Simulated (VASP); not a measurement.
# Y3Ge (I4/mmm) in VASP: single point with PBEsol

Aim: the single point of Y3Ge with PBEsol.

Program: VASP 6.6.1. These are calculated values, not measurements. Logs are shortened: lines on timing, memory, paths and dates and some standing lists are left out, and cuts for length are marked.

### 1 The cell of the first run

The structure is tetragonal, space group I4/mmm (No. 139). The conventional cell has a = 4.635 Å, b = 4.635 Å, c = 10.945 Å, α = 90.00°, β = 90.00°, γ = 90.00°. Within 4.3 Å of Y (site symmetry -4m2) lie 8 Y at 3.28 to 3.59 Å and 4 Ge at 3.59 Å. Y (site symmetry 4/mmm) has 4 Ge at 3.28 Å and 8 Y at 3.59 Å within 4.3 Å. Within 4.3 Å of Ge (site symmetry 4/mmm) lie 12 Y at 3.28 to 3.59 Å.

### 2 Single point, PBEsol (strained)

INCAR reads:

```
SYSTEM = Y3Ge
ALGO = Normal ; EDIFF = 1E-7
ENCUT = 520 ; GGA = PS
ISIF = 2 ; ISMEAR = 0
LASPH = .True. ; LCHARG = .True.
LELF = .True. ; LREAL = .False.
LVHAR = .True. ; LWAVE = .False.
NBANDS = 32 ; NELM = 100
PREC = Accurate ; SIGMA = 0.1
```

KPOINTS reads:

```
k-points
0
Gamma
  14 14 14
  0 0 0
```

POSCAR reads:

```
Y3Ge
1.0
   -2.3176113317      2.3176113317      5.4727219110
    2.3176113317     -2.3176113317      5.4727219110
    2.3176113317      2.3176113317     -5.4727219110
Y Ge
3 1
Direct
    0.7500000000      0.2500000000      0.5000000000
    0.2500000000      0.7500000000      0.5000000000
    0.5000000000      0.5000000000      0.0000000000
    0.0000000000      0.0000000000      0.0000000000
```

Potentials or basis: VASP PAW PBE potentials, release 64 (Y_sv, Ge_d).

On the command line:

```sh
$ cat potpaw_PBE.64/Y_sv/POTCAR potpaw_PBE.64/Ge_d/POTCAR > POTCAR
$ mpirun -np 1 vasp_std > vasp.out
```

OUTCAR:

```text
SYSTEM = Y3Ge
   EDIFF = 1E-7
   ENCUT = 520
   GGA = PS
   ISIF = 2
   ISMEAR = 0
   LASPH = .True.
   LREAL = .False.
   NELM = 100
   PREC = Accurate

 ion  position               nearest neighbor table
   1  0.750  0.250  0.500-   2 3.28   2 3.28   2 3.28   2 3.28   4 3.59   3 3.59   4 3.59   4 3.59
                             3 3.59   3 3.59   4 3.59   3 3.59
   2  0.250  0.750  0.500-   1 3.28   1 3.28   1 3.28   1 3.28   4 3.59   3 3.59   4 3.59   3 3.59
                             4 3.59   4 3.59   3 3.59   3 3.59
   3  0.500  0.500  0.000-   4 3.28   4 3.28   4 3.28   4 3.28   2 3.59   1 3.59   2 3.59   1 3.59
                             2 3.59   2 3.59   1 3.59   1 3.59
   4  0.000  0.000  0.000-   3 3.28   3 3.28   3 3.28   3 3.28   2 3.59   1 3.59   2 3.59   2 3.59
                             1 3.59   1 3.59   2 3.59   1 3.59

  LATTYP: Found a body centered tetragonal cell.
 ALAT       =     4.6352226634
 C/A-ratio  =     2.3613631139

  Lattice vectors:

 A1 = (  -2.3176113317,   2.3176113317,   5.4727219110)
 A2 = (   2.3176113317,  -2.3176113317,   5.4727219110)
 A3 = (   2.3176113317,   2.3176113317,  -5.4727219110)

Analysis of symmetry for initial positions (statically):
=====================================================================
 Subroutine PRICEL returns:
 Original cell was already a primitive cell.

 Routine SETGRP: Setting up the symmetry group for a
 body centered tetragonal supercell.

 Subroutine GETGRP returns: Found 16 space group operations
 (whereof 16 operations were pure point group operations)
 out of a pool of 16 trial point group operations.

The static configuration has the point symmetry D_4h.

Analysis of symmetry for dynamics (positions and initial velocities):
=====================================================================
 Subroutine PRICEL returns:
 Original cell was already a primitive cell.

 Routine SETGRP: Setting up the symmetry group for a
 body centered tetragonal supercell.

 Subroutine GETGRP returns: Found 16 space group operations
 (whereof 16 operations were pure point group operations)
 out of a pool of 16 trial point group operations.

The dynamic configuration has the point symmetry D_4h.

 Subroutine INISYM returns: Found 16 space group operations
 (whereof 16 operations are pure point group operations),
 and found     1 'primitive' translations

----------------------------------------------------------------------------------------

                                     Primitive cell

  volume of cell :     117.5830

  direct lattice vectors                    reciprocal lattice vectors
    -2.317611332  2.317611332  5.472721911     0.000000000  0.215739366  0.091362216
     2.317611332 -2.317611332  5.472721911     0.215739366  0.000000000  0.091362216
     2.317611332  2.317611332 -5.472721911     0.215739366  0.215739366  0.000000000

  length of vectors
     6.379132361  6.379132361  6.379132361     0.234287278  0.234287278  0.305101538

  position of ions in fractional coordinates (direct lattice)
     0.750000000  0.250000000  0.500000000
     0.250000000  0.750000000  0.500000000
     0.500000000  0.500000000  0.000000000
     0.000000000  0.000000000  0.000000000

  ion indices of the primitive-cell ions
   primitive index   ion index
                 1           1
                 2           2
                 3           3
                 4           4

----------------------------------------------------------------------------------------

 KPOINTS: k-points

Automatic generation of k-mesh.
 Grid dimensions read from file:
 generate k-points for:   14   14   14

 Generating k-lattice:

  Cartesian coordinates                     Fractional coordinates (reciprocal lattice)
     0.000000000  0.015409955  0.006525873     0.071428571  0.000000000 -0.000000000
     0.015409955  0.000000000  0.006525873     0.000000000  0.071428571 -0.000000000
     0.015409955  0.015409955  0.000000000     0.000000000  0.000000000  0.071428571

  Length of vectors
     0.016734806  0.016734806  0.021792967

  Shift w.r.t. Gamma in fractional coordinates (k-lattice)
     0.000000000  0.000000000  0.000000000

 Subroutine IBZKPT returns following result:
 ===========================================

 Found    244 irreducible k-points:

 Following reciprocal coordinates:
            Coordinates               Weight
  0.000000  0.000000  0.000000      1.000000
  0.071429 -0.000000  0.000000      8.000000
  0.142857 -0.000000  0.000000      8.000000
  0.214286 -0.000000  0.000000      8.000000
  0.285714 -0.000000  0.000000      8.000000
  0.357143 -0.000000  0.000000      8.000000
[... 16 lines left out ...]
  0.214286  0.142857  0.000000     16.000000
  0.285714  0.142857  0.000000     16.000000
 [... further k-points ...]
   k-points           NKPTS =    244   k-points in BZ     NKDIM =    244   number of bands    NBANDS=     32
   number of dos      NEDOS =    301   number of ions     NIONS =      4
   total plane-waves  NPLWV = 110592
   dimension x,y,z NGX =    48 NGY =   48 NGZ =   48
   dimension x,y,z NGXF=    96 NGYF=   96 NGZF=   96
   ions per type =               3   1
   NGX,Y,Z   is equivalent  to a cutoff of  12.51, 12.51, 12.51 a.u.
   NGXF,Y,Z  is equivalent  to a cutoff of  25.02, 25.02, 25.02 a.u.
 SYSTEM =  Y3Ge
   PREC   = accura    normal or accurate (medium, high low for compatibility)
   ISTART =      0    job   : 0-new  1-cont  2-samecut
   ICHARG =      2    charge: 1-file 2-atom 10-const
   ISPIN  =      1    spin polarized calculation?
   LNONCOLLINEAR =      F non collinear calculations
   LSORBIT =      F    spin-orbit coupling
   LASPH  =      T    aspherical Exc in radial PAW
   ENCUT  =  520.0 eV  38.22 Ry    6.18 a.u.  11.86 11.86 11.86*2*pi/ulx,y,z
   NELM   =    100;   NELMIN=  2; NELMDL= -5     # of ELM steps
   EDIFF  = 0.1E-06   stopping-criterion for ELM
   LREAL  =      F    real-space projection
   EDIFFG = 0.1E-05   stopping-criterion for IOM
   NSW    =      0    number of steps for IOM
   IBRION =     -1    ionic relax: 0-MD 1-quasi-New 2-CG
   NFREE  =      0    steps in history (QN), initial steepest desc. (CG)
   ISIF   =      2    stress and relaxation
   ISYM   =      2    0-nonsym 1-usesym 2-fastsym
   POTIM  = 0.5000    time-step for ionic-motion
   TEBEG  =    0.0;   TEEND  =   0.0 temperature during run
   PSTRESS=    0.0 pullay stress
   NELECT =      47.0000    total number of electrons
   NUPDOWN=      -1.0000    fix difference up-down
   EMIN   =  10.00;   EMAX   =-10.00  energy-range for DOS
   EFERMI =   0.00;   METHOD = LEGACY
   ISMEAR =     0;   SIGMA  =   0.10  broadening in eV -4-tet -1-fermi 0-gaus
   EFERMI_NEDOS =   21; number of points for ismear=-14 and -15
   IALGO  =     38    algorithm
   IMIX   =      4    mixing-type and parameters
     AMIX     =   0.40;   BMIX     =  1.00
     AMIX_MAG =   1.60;   BMIX_MAG =  1.00
  volume/ion in A,a.u.               =      29.40       198.37
  Fermi-wavevector in a.u.,A,eV,Ry     =   1.205941  2.278897 19.786854  1.454293
  Thomas-Fermi vector in A             =   2.341622
   LORBIT       =      0    0 simple, 1 ext, 2 COOP (PROOUT), +10 PAW based schemes
   GGA     = PS    functional components
   LHFCALC =     F    Hartree Fock is set to
   AEXX    =    0.0000 exact exchange contribution
   IVDW    =     0    specifies the selected vdW correction
   LEPSILON=     F    determine dielectric tensor
   LRPA    =     F    only Hartree local field effects (RPA)
 non-spin polarized calculation
 Gauss-broadening in eV      SIGMA  =   0.10
  energy-cutoff  :      520.00
  volume of cell :      117.58
 maximum number of plane-waves:      3224
   NGX = 23   NGY = 23   NGZ = 23

 number of electron      47.0000008 magnetization

 Free energy of the ion-electron system (eV)
  ---------------------------------------------------
  ext. energy  EPLUGINS =         0.00000000
  ---------------------------------------------------
  free energy    TOTEN  =       -26.38493951 eV

  energy without entropy =      -26.36489386  energy(sigma->0) =      -26.37491669

 E-fermi :   3.4579     XC(G=0):  -9.8268

 val. band max:        3.4576613721   @ k =  -0.2857  -0.2857   0.0714
 cond. band min:       3.4597614509   @ k =  -0.2857   0.2857   0.0714
 fundamental gap:      0.0021000788
 Fermi energy:         3.4578947553

 k-point     1 :       0.0000    0.0000    0.0000
  band No.  band energies     occupation
      1     -39.3559      2.00000
      2     -39.2939      2.00000
      3     -39.1936      2.00000
      4     -20.5028      2.00000
      5     -20.4930      2.00000
      6     -20.4930      2.00000
[... 24 lines left out ...]
     31       6.5128      0.00000
     32       6.5128      0.00000

 k-point     2 :       0.0714   -0.0000    0.0000
  band No.  band energies     occupation
      1     -39.3547      2.00000
      2     -39.2935      2.00000
      3     -39.1951      2.00000
      4     -20.5029      2.00000
      5     -20.4930      2.00000
      6     -20.4930      2.00000
[... 24 lines left out ...]
     31       6.2345      0.00000
     32       6.6737      0.00000

 k-point     3 :       0.1429   -0.0000    0.0000
  band No.  band energies     occupation
      1     -39.3514      2.00000
      2     -39.2921      2.00000
      3     -39.1997      2.00000
      4     -20.5033      2.00000
      5     -20.4931      2.00000
      6     -20.4929      2.00000
[... 24 lines left out ...]
     31       6.3784      0.00000
     32       6.8609      0.00000

 k-point     4 :       0.2143   -0.0000    0.0000
  band No.  band energies     occupation
      1     -39.3465      2.00000
      2     -39.2894      2.00000
      3     -39.2072      2.00000
      4     -20.5037      2.00000
      5     -20.4933      2.00000
      6     -20.4928      2.00000
[... 654 lines left out ...]
     31       6.4469      0.00000
     32       6.8147      0.00000

 k-point    23 :       0.2143    0.1429    0.0000
  band No.  band energies     occupation
      1     -39.3418      2.00000
      2     -39.2890      2.00000
      3     -39.2120      2.00000
      4     -20.5040      2.00000
      5     -20.4932      2.00000
      6     -20.4927      2.00000
[... 24 lines left out ...]
     31       6.5438      0.00000
     32       6.9872      0.00000

 k-point    24 :       0.2857    0.1429    0.0000
  band No.  band energies     occupation
      1     -39.3375      2.00000
      2     -39.2842      2.00000
      3     -39.2208      2.00000
      4     -20.5043      2.00000
      5     -20.4933      2.00000
      6     -20.4926      2.00000
[... 24 lines left out ...]
     31       6.3370      0.00000
     32       7.0914      0.00000

 [... further k-points ...]

------------------------ aborting loop because EDIFF is reached ----------------------------------------

  FORCE on cell =-STRESS in cart. coord.  units (eV):
  Direction    XX          YY          ZZ          XY          YZ          ZX
  --------------------------------------------------------------------------------------
  -------------------------------------------------------------------------------------
  Total       -4.4415721     -4.4415721     -5.1412996      0.0000000      0.0000000      0.0000000
  in kB      -60.5205288    -60.5205288    -70.0549638      0.0000000      0.0000000      0.0000000
  external PRESSURE =     -63.6986738 kB  Pullay stress =       0.0000000 kB

 VOLUME and BASIS-vectors are now :
 -----------------------------------------------------------------------------
  energy-cutoff  :      520.00
  volume of cell :      117.58
      direct lattice vectors                 reciprocal lattice vectors
    -2.317611332  2.317611332  5.472721911     0.000000000  0.215739366  0.091362216
     2.317611332 -2.317611332  5.472721911     0.215739366  0.000000000  0.091362216
     2.317611332  2.317611332 -5.472721911     0.215739366  0.215739366  0.000000000

 POSITION                                       TOTAL-FORCE (eV/Angst)
 -----------------------------------------------------------------------------------
      0.00000      2.31761      2.73636         0.000000      0.000000     -0.000000
      2.31761      0.00000      2.73636         0.000000     -0.000000      0.000000
      0.00000      0.00000      5.47272        -0.000000     -0.000000      0.000000
      0.00000      0.00000      0.00000        -0.000000     -0.000000      0.000000
 -----------------------------------------------------------------------------------
    total drift:                                0.000000     -0.000000      0.000000

  FREE ENERGIE OF THE ION-ELECTRON SYSTEM (eV)
  ---------------------------------------------------
  free  energy   TOTEN  =       -26.3849395141 eV

  energy  without entropy=      -26.3648938612  energy(sigma->0) =      -26.37491669
```

Run time: 20 min. Hardware: 1 thread of AMD EPYC 9R45 (Zen 5), shared host; peak memory 0.94 GiB.

Results:

| Property | Result |
| --- | --- |
| Free energy | -26.3849 eV |
| Pressure | -6.4 GPa |
| Band gap on the k mesh | zero (an odd number of electrons rules out a gap without spin polarisation) |

Levels at points of the mesh, in eV from the Fermi level:
| k point | band 21 | band 22 | band 23 | band 24 | band 25 | band 26 |
| --- | --- | --- | --- | --- | --- | --- |
| (0.00, 0.00, 0.00) | -0.98 | -0.98 | -0.42 | -0.41 | 0.22 | 0.51 |
| (0.50, 0.00, 0.00) | -1.32 | -0.81 | -0.75 | 0.47 | 1.00 | 1.38 |
| (0.50, 0.50, 0.00) | -1.56 | -1.47 | -1.31 | 0.09 | 0.41 | 0.78 |
| (0.50, 0.50, 0.50) | -0.70 | -0.41 | -0.41 | -0.24 | -0.04 | -0.04 |

Caveat: the cell differs from its parent crystal (strained); the cell stands under tension; the PAW data sets were made with another functional, which shifts forces and pressure a little.
